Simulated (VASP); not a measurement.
# AlInCl4 (F-43m) in VASP: single point with PBE

Aim: the single point of AlInCl4 with PBE.

Everything below comes from runs of VASP 6.6.1. Logs are shortened: lines on timing, memory, paths and dates and some standing lists are left out, and cuts for length are marked.

**1. The cell of the first run**

It takes space group F-43m (No. 216, cubic). Conventional cell: a = 8.341 Å, b = 8.341 Å, c = 8.341 Å, α = 90.00°, β = 90.00°, γ = 90.00°. Within 4.5 Å of Al (site symmetry -43m) lie 12 Cl at 3.46 Å and 4 In at 3.61 Å. In (site symmetry -43m) has 12 Cl at 3.46 Å and 4 Al at 3.61 Å within 4.5 Å. Cl (site symmetry 3m) has 6 Cl at 2.93 to 2.97 Å and 3 Al at 3.46 Å and 3 In at 3.46 Å within 3.9 Å.

The cell was generated, and may not be a known phase.

**2. Single point, PBE**

File INCAR:

```
SYSTEM = AlInCl4
PREC = Accurate ; ENCUT = 500
EDIFF = 1E-6 ; ISMEAR = 0
SIGMA = 0.1 ; LREAL = .FALSE.
LASPH = .TRUE. ; NELM = 120
ALGO = Normal ; ISIF = 2
LWAVE = .FALSE. ; LCHARG = .FALSE.
GGA = PE ; NBANDS = 31
GGA_COMPAT = .FALSE.
```

File KPOINTS:

```
Automatic mesh
0
G
  4 4 4
  0 0 0
```

File POSCAR:

```
AlInCl4
1.0
    0.0000000000      4.1704860700      4.1704860700
    4.1704860700      0.0000000000      4.1704860700
    4.1704860700      4.1704860700      0.0000000000
Al In Cl
1 1 4
Direct
    0.0000000000      0.0000000000      0.0000000000
    0.2500000000      0.2500000000      0.2500000000
    0.1221060800      0.6259646400      0.6259646400
    0.6259646400      0.1221060800      0.6259646400
    0.6259646400      0.6259646400      0.1221060800
    0.6259646400      0.6259646400      0.6259646400
```

Potentials or basis: VASP PAW PBE potentials, release 64 (Al, In_d, Cl).

Command:

```bash
$ cat potpaw_PBE.64/Al/POTCAR potpaw_PBE.64/In_d/POTCAR potpaw_PBE.64/Cl/POTCAR > POTCAR
$ mpirun -np 1 vasp_std > vasp.out
```

OUTCAR:

```text
SYSTEM = AlInCl4
   PREC = Accurate
   ENCUT = 500
   EDIFF = 1E-6
   ISMEAR = 0
   LREAL = .FALSE.
   LASPH = .TRUE.
   NELM = 120
   ISIF = 2
   GGA = PE

 ion  position               nearest neighbor table
   1  0.000  0.000  0.000-   2 3.61   2 3.61   2 3.61   2 3.61
   2  0.250  0.250  0.250-   1 3.61   1 3.61   1 3.61   1 3.61
   3  0.122  0.626  0.626-
   4  0.626  0.122  0.626-
   5  0.626  0.626  0.122-
   6  0.626  0.626  0.626-

  LATTYP: Found a face centered cubic cell.
 ALAT       =     8.3409721400

  Lattice vectors:

 A1 = (   0.0000000000,   4.1704860700,   4.1704860700)
 A2 = (   4.1704860700,   0.0000000000,   4.1704860700)
 A3 = (   4.1704860700,   4.1704860700,   0.0000000000)

Analysis of symmetry for initial positions (statically):
=====================================================================
 Subroutine PRICEL returns:
 Original cell was already a primitive cell.

 Routine SETGRP: Setting up the symmetry group for a
 face centered cubic supercell.

 Subroutine GETGRP returns: Found 24 space group operations
 (whereof 24 operations were pure point group operations)
 out of a pool of 48 trial point group operations.

The static configuration has the point symmetry T_d .

Analysis of symmetry for dynamics (positions and initial velocities):
=====================================================================
 Subroutine PRICEL returns:
 Original cell was already a primitive cell.

 Routine SETGRP: Setting up the symmetry group for a
 face centered cubic supercell.

 Subroutine GETGRP returns: Found 24 space group operations
 (whereof 24 operations were pure point group operations)
 out of a pool of 48 trial point group operations.

The dynamic configuration has the point symmetry T_d .

 Subroutine INISYM returns: Found 24 space group operations
 (whereof 24 operations are pure point group operations),
 and found     1 'primitive' translations

----------------------------------------------------------------------------------------

                                     Primitive cell

  volume of cell :     145.0741

  direct lattice vectors                    reciprocal lattice vectors
     0.000000000  4.170486070  4.170486070    -0.119890102  0.119890102  0.119890102
     4.170486070  0.000000000  4.170486070     0.119890102 -0.119890102  0.119890102
     4.170486070  4.170486070  0.000000000     0.119890102  0.119890102 -0.119890102

  length of vectors
     5.897957962  5.897957962  5.897957962     0.207655748  0.207655748  0.207655748

  position of ions in fractional coordinates (direct lattice)
     0.000000000  0.000000000  0.000000000
     0.250000000  0.250000000  0.250000000
     0.122106080  0.625964640  0.625964640
     0.625964640  0.122106080  0.625964640
     0.625964640  0.625964640  0.122106080
     0.625964640  0.625964640  0.625964640

  ion indices of the primitive-cell ions
   primitive index   ion index
                 1           1
                 2           2
                 3           3
                 4           4
                 5           5
                 6           6

----------------------------------------------------------------------------------------

 KPOINTS: Automatic mesh

Automatic generation of k-mesh.
 Grid dimensions read from file:
 generate k-points for:    4    4    4

 Generating k-lattice:

  Cartesian coordinates                     Fractional coordinates (reciprocal lattice)
    -0.029972525  0.029972525  0.029972525     0.250000000  0.000000000  0.000000000
     0.029972525 -0.029972525  0.029972525     0.000000000  0.250000000  0.000000000
     0.029972525  0.029972525 -0.029972525     0.000000000  0.000000000  0.250000000

  Length of vectors
     0.051913937  0.051913937  0.051913937

  Shift w.r.t. Gamma in fractional coordinates (k-lattice)
     0.000000000  0.000000000  0.000000000

 Subroutine IBZKPT returns following result:
 ===========================================

 Found      8 irreducible k-points:

 Following reciprocal coordinates:
            Coordinates               Weight
  0.000000  0.000000  0.000000      1.000000
  0.250000  0.000000  0.000000      8.000000
  0.500000  0.000000  0.000000      4.000000
  0.250000  0.250000  0.000000      6.000000
  0.500000  0.250000  0.000000     24.000000
 -0.250000  0.250000  0.000000     12.000000
  0.500000  0.500000  0.000000      3.000000
 -0.250000  0.500000  0.250000      6.000000
   k-points           NKPTS =      8   k-points in BZ     NKDIM =      8   number of bands    NBANDS=     31
   number of dos      NEDOS =    301   number of ions     NIONS =      6
   total plane-waves  NPLWV = 110592
   dimension x,y,z NGX =    48 NGY =   48 NGZ =   48
   dimension x,y,z NGXF=    96 NGYF=   96 NGZF=   96
   ions per type =               1   1   4
   NGX,Y,Z   is equivalent  to a cutoff of  13.53, 13.53, 13.53 a.u.
   NGXF,Y,Z  is equivalent  to a cutoff of  27.06, 27.06, 27.06 a.u.
 SYSTEM =  AlInCl4
   PREC   = accura    normal or accurate (medium, high low for compatibility)
   ISTART =      0    job   : 0-new  1-cont  2-samecut
   ICHARG =      2    charge: 1-file 2-atom 10-const
   ISPIN  =      1    spin polarized calculation?
   LNONCOLLINEAR =      F non collinear calculations
   LSORBIT =      F    spin-orbit coupling
   LASPH  =      T    aspherical Exc in radial PAW
   ENCUT  =  500.0 eV  36.75 Ry    6.06 a.u.  10.75 10.75 10.75*2*pi/ulx,y,z
   NELM   =    120;   NELMIN=  2; NELMDL= -5     # of ELM steps
   EDIFF  = 0.1E-05   stopping-criterion for ELM
   LREAL  =      F    real-space projection
   EDIFFG = 0.1E-04   stopping-criterion for IOM
   NSW    =      0    number of steps for IOM
   IBRION =     -1    ionic relax: 0-MD 1-quasi-New 2-CG
   NFREE  =      0    steps in history (QN), initial steepest desc. (CG)
   ISIF   =      2    stress and relaxation
   ISYM   =      2    0-nonsym 1-usesym 2-fastsym
   POTIM  = 0.5000    time-step for ionic-motion
   TEBEG  =    0.0;   TEEND  =   0.0 temperature during run
   PSTRESS=    0.0 pullay stress
   NELECT =      44.0000    total number of electrons
   NUPDOWN=      -1.0000    fix difference up-down
   EMIN   =  10.00;   EMAX   =-10.00  energy-range for DOS
   EFERMI =   0.00;   METHOD = LEGACY
   ISMEAR =     0;   SIGMA  =   0.10  broadening in eV -4-tet -1-fermi 0-gaus
   EFERMI_NEDOS =   21; number of points for ismear=-14 and -15
   IALGO  =     38    algorithm
   IMIX   =      4    mixing-type and parameters
     AMIX     =   0.40;   BMIX     =  1.00
     AMIX_MAG =   1.60;   BMIX_MAG =  1.00
  volume/ion in A,a.u.               =      24.18       163.17
  Fermi-wavevector in a.u.,A,eV,Ry     =   1.099923  2.078554 16.460752  1.209831
  Thomas-Fermi vector in A             =   2.236326
   LORBIT       =      0    0 simple, 1 ext, 2 COOP (PROOUT), +10 PAW based schemes
   GGA     = PE    functional components
   LHFCALC =     F    Hartree Fock is set to
   AEXX    =    0.0000 exact exchange contribution
   IVDW    =     0    specifies the selected vdW correction
   LEPSILON=     F    determine dielectric tensor
   LRPA    =     F    only Hartree local field effects (RPA)
 non-spin polarized calculation
 Gauss-broadening in eV      SIGMA  =   0.10
  energy-cutoff  :      500.00
  volume of cell :      145.07
 maximum number of plane-waves:      3708
 NGX is ok and might be reduce to    48
   NGX = 21   NGY = 21   NGZ = 21

 number of electron      44.0000004 magnetization

 Free energy of the ion-electron system (eV)
  ---------------------------------------------------
  ext. energy  EPLUGINS =         0.00000000
  ---------------------------------------------------
  free energy    TOTEN  =       -12.79765101 eV

  energy without entropy =      -12.75421705  energy(sigma->0) =      -12.77593403

 E-fermi :   3.2214     XC(G=0):  -9.1517

 val. band max:        2.8913730784   @ k =  -0.2500   0.5000   0.2500
 cond. band min:       3.2323741675   @ k =   0.5000   0.5000   0.0000
 fundamental gap:      0.3410010891
 Fermi energy:         3.2214330861

 k-point     1 :       0.0000    0.0000    0.0000
  band No.  band energies     occupation
      1     -12.2406      2.00000
      2     -10.6723      2.00000
      3     -10.6723      2.00000
      4     -10.6723      2.00000
      5     -10.6148      2.00000
      6     -10.6148      2.00000
[... 23 lines left out ...]
     30      11.7209      0.00000
     31      11.7209      0.00000

 k-point     2 :       0.2500    0.0000    0.0000
  band No.  band energies     occupation
      1     -12.0884      2.00000
      2     -10.7846      2.00000
      3     -10.6842      2.00000
      4     -10.6842      2.00000
      5     -10.6189      2.00000
      6     -10.6189      2.00000
[... 23 lines left out ...]
     30      12.1427      0.00000
     31      12.1431      0.00000

 k-point     3 :       0.5000    0.0000    0.0000
  band No.  band energies     occupation
      1     -11.8615      2.00000
      2     -11.0628      2.00000
      3     -10.6973      2.00000
      4     -10.6973      2.00000
      5     -10.6204      2.00000
      6     -10.6204      2.00000
[... 23 lines left out ...]
     30      11.5557      0.00000
     31      11.5571      0.00000

 k-point     4 :       0.2500    0.2500    0.0000
  band No.  band energies     occupation
      1     -12.0298      2.00000
      2     -10.8848      2.00000
      3     -10.6558      2.00000
      4     -10.6558      2.00000
      5     -10.6174      2.00000
      6     -10.6142      2.00000
[... 23 lines left out ...]
     30      11.1742      0.00000
     31      12.8706      0.00000

 k-point     5 :       0.5000    0.2500    0.0000
  band No.  band energies     occupation
      1     -11.7598      2.00000
      2     -11.1866      2.00000
      3     -10.6683      2.00000
      4     -10.6456      2.00000
      5     -10.6200      2.00000
      6     -10.6160      2.00000
[... 23 lines left out ...]
     30      11.4594      0.00000
     31      11.9934      0.00000

 k-point     6 :      -0.2500    0.2500    0.0000
  band No.  band energies     occupation
      1     -11.8706      2.00000
      2     -11.0547      2.00000
      3     -10.6955      2.00000
      4     -10.6485      2.00000
      5     -10.6215      2.00000
      6     -10.6148      2.00000
[... 23 lines left out ...]
     30      11.6256      0.00000
     31      11.9313      0.00000

 k-point     7 :       0.5000    0.5000    0.0000
  band No.  band energies     occupation
      1     -11.5369      2.00000
      2     -11.4320      2.00000
      3     -10.6254      2.00000
      4     -10.6254      2.00000
      5     -10.6135      2.00000
      6     -10.6048      2.00000
[... 23 lines left out ...]
     30      12.1449      0.00000
     31      12.1627      0.00000

 k-point     8 :      -0.2500    0.5000    0.2500
  band No.  band energies     occupation
      1     -11.5288      2.00000
      2     -11.4312      2.00000
      3     -10.6706      2.00000
      4     -10.6262      2.00000
      5     -10.6219      2.00000
      6     -10.6016      2.00000
[... 23 lines left out ...]
     30      11.4726      0.00000
     31      11.6122      0.00000

------------------------ aborting loop because EDIFF is reached ----------------------------------------

  FORCE on cell =-STRESS in cart. coord.  units (eV):
  Direction    XX          YY          ZZ          XY          YZ          ZX
  --------------------------------------------------------------------------------------
  -------------------------------------------------------------------------------------
  Total        2.2016778      2.2016778      2.2016778      0.0000000     -0.0000000     -0.0000000
  in kB       24.3150030     24.3150030     24.3150030      0.0000000     -0.0000000     -0.0000000
  external PRESSURE =      24.3150030 kB  Pullay stress =       0.0000000 kB

 VOLUME and BASIS-vectors are now :
 -----------------------------------------------------------------------------
  energy-cutoff  :      500.00
  volume of cell :      145.07
      direct lattice vectors                 reciprocal lattice vectors
     0.000000000  4.170486070  4.170486070    -0.119890102  0.119890102  0.119890102
     4.170486070  0.000000000  4.170486070     0.119890102 -0.119890102  0.119890102
     4.170486070  4.170486070  0.000000000     0.119890102  0.119890102 -0.119890102

 POSITION                                       TOTAL-FORCE (eV/Angst)
 -----------------------------------------------------------------------------------
      0.00000      0.00000      0.00000        -0.000000      0.000000     -0.000000
      2.08524      2.08524      2.08524        -0.000000      0.000000     -0.000000
      5.22115      3.11982      3.11982        -0.088387      0.088387      0.088387
      3.11982      5.22115      3.11982         0.088387     -0.088387      0.088387
      3.11982      3.11982      5.22115         0.088387      0.088387     -0.088387
      5.22115      5.22115      5.22115        -0.088387     -0.088387     -0.088387
 -----------------------------------------------------------------------------------
    total drift:                               -0.000000     -0.000000     -0.000000

  FREE ENERGIE OF THE ION-ELECTRON SYSTEM (eV)
  ---------------------------------------------------
  free  energy   TOTEN  =       -12.7976510071 eV

  energy  without entropy=      -12.7542170477  energy(sigma->0) =      -12.77593403
```

Wall time 62 s (1 thread of Intel Xeon 8481C, shared host); peak memory 0.32 GiB.

Results:

- Free energy: -12.7977 eV
- Pressure: 2.4 GPa
- Largest force: 0.153 eV/Å
- Band gap on the k mesh: zero (bands 22 and 23 overlap by 0.54 eV)

Forces in eV/Å, atoms in the order of the input:
```
Al   0.000  0.000  0.000
In   0.000  0.000  0.000
Cl  -0.088  0.088  0.088
Cl   0.088 -0.088  0.088
Cl   0.088  0.088 -0.088
Cl  -0.088 -0.088 -0.088
```

Caveat: spin-orbit coupling is left out, which moves the levels of the heavy elements.

The gap in the log of VASP goes by the Fermi energy; the results here count the filled bands.